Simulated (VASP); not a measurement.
# ReOs (P-6m2) in VASP: further runs

The runs below take ReOs through single point, with r2SCAN.

All numbers are computed with VASP 6.6.1; they aren't measurements. Logs are shortened: lines on timing, memory, paths and dates and some standing lists are left out, and cuts for length are marked.

## Step 1: The cell of the first run

The structure is hexagonal, space group P-6m2 (No. 187). The conventional cell has a = 2.698 Å, b = 2.698 Å, c = 4.414 Å, α = 90.00°, β = 90.00°, γ = 120.00°. Re (site symmetry -6m2) has 6 Re at 2.70 Å and 6 Os at 2.70 Å within 3.6 Å. Within 3.6 Å of Os (site symmetry -6m2) lie 6 Os at 2.70 Å and 6 Re at 2.70 Å.

## Step 2: Single point, r2SCAN (biaxial strain in the a-b plane: -2.0 %, then relaxed in part)

POSCAR reads:

```
ReOs
1.0
    2.6981593808      0.0000000000      0.0000000000
   -1.3490796904      2.3366745672      0.0000000000
    0.0000000000      0.0000000000      4.4141560766
Re Os
1 1
Direct
    0.6666666667      0.3333333333      0.5000000000
    0.0000000000      0.0000000000      0.0000000000
```

INCAR.step1 reads:

```
SYSTEM = ReOs
PREC = Accurate ; ENCUT = 520
ISMEAR = 0 ; SIGMA = 0.1
LREAL = .FALSE. ; LASPH = .TRUE.
NELM = 60 ; NBANDS = 14
GGA = PE ; ALGO = Normal
EDIFF = 1E-4 ; LWAVE = .TRUE.
LCHARG = .FALSE.
```

INCAR.step2 reads:

```
SYSTEM = ReOs
PREC = Accurate ; ENCUT = 520
EDIFF = 1E-6 ; ISMEAR = 0
SIGMA = 0.1 ; LREAL = .FALSE.
LASPH = .TRUE. ; NELM = 60
ALGO = Normal ; ISIF = 2
LWAVE = .FALSE. ; LCHARG = .FALSE.
METAGGA = R2SCAN ; LMIXTAU = .TRUE.
NBANDS = 14 ; ISTART = 1
```

KPOINTS reads:

```
regular mesh
0
G
  18 18 10
  0 0 0
```

Potentials or basis: VASP PAW PBE potentials, release 64 (Re, Os).

On the command line:

```bash
$ cat potpaw_PBE.64/Re/POTCAR potpaw_PBE.64/Os/POTCAR > POTCAR
$ cp INCAR.step1 INCAR
$ mpirun -np 1 vasp_std > vasp.out
$ cp INCAR.step2 INCAR
$ mpirun -np 1 vasp_std > vasp.out
```

OUTCAR:

```text
SYSTEM = ReOs
   PREC = Accurate
   ENCUT = 520
   EDIFF = 1E-6
   ISMEAR = 0
   LREAL = .FALSE.
   LASPH = .TRUE.
   NELM = 60
   ISIF = 2
   METAGGA = R2SCAN
   ISTART = 1

 ion  position               nearest neighbor table
   1  0.667  0.333  0.500-   2 2.70   2 2.70   2 2.70   2 2.70   2 2.70   2 2.70
   2  0.000  0.000  0.000-   1 2.70   1 2.70   1 2.70   1 2.70   1 2.70   1 2.70

  LATTYP: Found a hexagonal cell.
 ALAT       =     2.6981593808
 C/A-ratio  =     1.6359878916

  Lattice vectors:

 A1 = (   2.6981593808,   0.0000000000,   0.0000000000)
 A2 = (  -1.3490796904,   2.3366745672,   0.0000000000)
 A3 = (   0.0000000000,   0.0000000000,   4.4141560766)

Analysis of symmetry for initial positions (statically):
=====================================================================
 Subroutine PRICEL returns:
 Original cell was already a primitive cell.

 Routine SETGRP: Setting up the symmetry group for a
 hexagonal supercell.

 Subroutine GETGRP returns: Found 12 space group operations
 (whereof 12 operations were pure point group operations)
 out of a pool of 24 trial point group operations.

The static configuration has the point symmetry D_3h.

Analysis of symmetry for dynamics (positions and initial velocities):
=====================================================================
 Subroutine PRICEL returns:
 Original cell was already a primitive cell.

 Routine SETGRP: Setting up the symmetry group for a
 hexagonal supercell.

 Subroutine GETGRP returns: Found 12 space group operations
 (whereof 12 operations were pure point group operations)
 out of a pool of 24 trial point group operations.

The dynamic configuration has the point symmetry D_3h.

 Subroutine INISYM returns: Found 12 space group operations
 (whereof 12 operations are pure point group operations),
 and found     1 'primitive' translations

----------------------------------------------------------------------------------------

                                     Primitive cell

  volume of cell :      27.8300

  direct lattice vectors                    reciprocal lattice vectors
     2.698159381  0.000000000  0.000000000     0.370623028  0.213979305  0.000000000
    -1.349079690  2.336674567  0.000000000     0.000000000  0.427958610  0.000000000
     0.000000000  0.000000000  4.414156077     0.000000000  0.000000000  0.226543870

  length of vectors
     2.698159381  2.698159381  4.414156077     0.427958610  0.427958610  0.226543870

  position of ions in fractional coordinates (direct lattice)
     0.666666667  0.333333333  0.500000000
     0.000000000  0.000000000  0.000000000

[... 90 lines left out ...]
   EFERMI =   0.00;   METHOD = LEGACY
   ISMEAR =     0;   SIGMA  =   0.10  broadening in eV -4-tet -1-fermi 0-gaus
   EFERMI_NEDOS =   21; number of points for ismear=-14 and -15
   IALGO  =     38    algorithm
   IMIX   =      4    mixing-type and parameters
     AMIX     =   0.40;   BMIX     =  1.00
     AMIX_MAG =   1.60;   BMIX_MAG =  1.00
  volume/ion in A,a.u.               =      13.92        93.90
  Fermi-wavevector in a.u.,A,eV,Ry     =   1.332296  2.517674 24.150515  1.775013
  Thomas-Fermi vector in A             =   2.461242
   LORBIT       =      0    0 simple, 1 ext, 2 COOP (PROOUT), +10 PAW based schemes
   METAGGA = R2SCAN    functional components
   LHFCALC =     F    Hartree Fock is set to
   AEXX    =    0.0000 exact exchange contribution
   IVDW    =     0    specifies the selected vdW correction
   LEPSILON=     F    determine dielectric tensor
   LRPA    =     F    only Hartree local field effects (RPA)
 non-spin polarized calculation
 Gauss-broadening in eV      SIGMA  =   0.10
  energy-cutoff  :      520.00
  volume of cell :       27.83
 maximum number of plane-waves:       772
 NGX is ok and might be reduce to    20
   NGX =  9   NGY =  9   NGZ = 17

 number of electron      15.0000001 magnetization

 Free energy of the ion-electron system (eV)
  ---------------------------------------------------
  ext. energy  EPLUGINS =         0.00000000
  ---------------------------------------------------
  free energy    TOTEN  =      -105.56942711 eV

  energy without entropy =     -105.56111350  energy(sigma->0) =     -105.56527030

 E-fermi :   8.8563     XC(G=0): -15.3870

 val. band max:        8.8527768132   @ k =   0.1111   0.1111   0.2000
 cond. band min:       8.8583985656   @ k =   0.0556  -0.0000   0.2000
 fundamental gap:      0.0056217524
 Fermi energy:         8.8563489923

 k-point     1 :       0.0000    0.0000    0.0000
  band No.  band energies     occupation
      1      -2.2511      2.00000
      2       1.0474      2.00000
      3       6.1995      2.00000
      4       6.2039      2.00000
      5       6.2039      2.00000
      6       7.4472      2.00000
      7       7.4472      2.00000
      8       8.2602      2.00000
      9       8.2602      2.00000
     10       8.9198      0.36952
     11      11.7800      0.00000
     12      11.7800      0.00000
     13      19.0699      0.00000
     14      23.8273      0.00000
[... 377 lines left out ...]
      1       2.0784      2.00000
      2       2.4019      2.00000
      3       2.5918      2.00000
      4       5.8358      2.00000
      5       5.8523      2.00000
      6       6.6015      2.00000
      7       7.3445      2.00000
      8      11.2889      0.00000
      9      12.2002      0.00000
     10      12.3166      0.00000
     11      14.3382      0.00000
     12      17.4755      0.00000
     13      19.4877      0.00000
     14      20.8654      0.00000

 [... further k-points ...]

------------------------ aborting loop because EDIFF is reached ----------------------------------------

  FORCE on cell =-STRESS in cart. coord.  units (eV):
  Direction    XX          YY          ZZ          XY          YZ          ZX
  --------------------------------------------------------------------------------------
  -------------------------------------------------------------------------------------
  Total        3.4312887      3.4312887      0.1457930      0.0000000      0.0000000      0.0000000
  in kB      197.5396733    197.5396733      8.3933194      0.0000000      0.0000000      0.0000000
  external PRESSURE =     134.4908887 kB  Pullay stress =       0.0000000 kB

 VOLUME and BASIS-vectors are now :
 -----------------------------------------------------------------------------
  energy-cutoff  :      520.00
  volume of cell :       27.83
      direct lattice vectors                 reciprocal lattice vectors
     2.698159381  0.000000000  0.000000000     0.370623028  0.213979305  0.000000000
    -1.349079690  2.336674567  0.000000000     0.000000000  0.427958610  0.000000000
     0.000000000  0.000000000  4.414156077     0.000000000  0.000000000  0.226543870

 POSITION                                       TOTAL-FORCE (eV/Angst)
 -----------------------------------------------------------------------------------
      1.34908      0.77889      2.20708        -0.000000      0.000000      0.000000
      0.00000      0.00000      0.00000         0.000000      0.000000      0.000000
 -----------------------------------------------------------------------------------
    total drift:                                0.000000     -0.000000      0.000000

  FREE ENERGIE OF THE ION-ELECTRON SYSTEM (eV)
  ---------------------------------------------------
  free  energy   TOTEN  =      -105.5694271123 eV

  energy  without entropy=     -105.5611134966  energy(sigma->0) =     -105.56527030
```

OUTCAR.step1:

```text
SYSTEM = ReOs
   PREC = Accurate
   ENCUT = 520
   ISMEAR = 0
   LREAL = .FALSE.
   LASPH = .TRUE.
[... 631 lines left out ...]
      1.34908      0.77889      2.20708        -0.000000      0.000000      0.000000
      0.00000      0.00000      0.00000         0.000000     -0.000000      0.000000
 -----------------------------------------------------------------------------------
    total drift:                               -0.000000      0.000000      0.000000

  FREE ENERGIE OF THE ION-ELECTRON SYSTEM (eV)
  ---------------------------------------------------
  free  energy   TOTEN  =       -23.7342055272 eV

  energy  without entropy=      -23.7255824751  energy(sigma->0) =      -23.72989400
```

OSZICAR.step1:

```text
N       E                     dE             d eps       ncg     rms          rms(c)
DAV:   1     0.541527416213E+02    0.54153E+02   -0.70250E+03  9840   0.118E+03
DAV:   2    -0.231069306737E+02   -0.77260E+02   -0.66714E+02  9450   0.321E+02
DAV:   3    -0.251149205137E+02   -0.20080E+01   -0.19613E+01  9530   0.481E+01
DAV:   4    -0.251284659533E+02   -0.13545E-01   -0.13466E-01  8334   0.331E+00
DAV:   5    -0.251286396532E+02   -0.17370E-03   -0.17367E-03  9138   0.360E-01    0.368E+01
DAV:   6    -0.241415690257E+02    0.98707E+00   -0.10984E+00 10864   0.112E+01    0.170E+01
DAV:   7    -0.242461900956E+02   -0.10462E+00   -0.24173E+00 11896   0.456E+01    0.626E+00
DAV:   8    -0.237437620424E+02    0.50243E+00   -0.14186E+00 11900   0.266E+01    0.792E-01
DAV:   9    -0.237342245456E+02    0.95375E-02   -0.13851E+00  9306   0.250E+00    0.358E-01
DAV:  10    -0.237342945863E+02   -0.70041E-04   -0.45627E-03  9540   0.602E-01    0.127E-01
DAV:  11    -0.237342055272E+02    0.89059E-04   -0.32726E-04  5716   0.372E-01
   1 F= -.23734206E+02 E0= -.23729894E+02  d E =-.862305E-02
```

Wall time 14 min (1 thread of Oxide Virtual Turin-like, shared host); peak memory 0.2 GiB.

What came out:

```
Free energy            : -105.5694 eV
Pressure               : 13.4 GPa
Band gap on the k mesh : zero (an odd number of electrons rules out a gap without spin polarisation)
```

Levels at points of the mesh, in eV from the Fermi level:
```csv
k point,band 4,band 5,band 6,band 7,band 8,band 9,band 10,band 11
"(0.00, 0.00, 0.00)",-2.65,-2.65,-1.41,-1.41,-0.60,-0.60,0.06,2.92
"(0.50, 0.00, 0.00)",-2.78,-2.38,-2.30,-1.48,2.92,3.79,4.62,5.62
"(0.00, 0.00, 0.50)",-3.09,-2.89,-2.89,-2.30,-2.30,1.45,1.45,2.42
"(0.50, 0.00, 0.50)",-5.09,-0.82,0.21,0.23,0.72,3.02,4.10,4.61
```

Caveat: the cell differs from its parent crystal (biaxial strain in the a-b plane: -2.0 %, then relaxed in part); the stress differs along the axes, from 1 to 20 GPa; the PAW data sets were made with another functional, which shifts forces and pressure a little; spin-orbit coupling is left out, which moves the levels of the heavy elements.

(Part 1 of 2 ends here.)
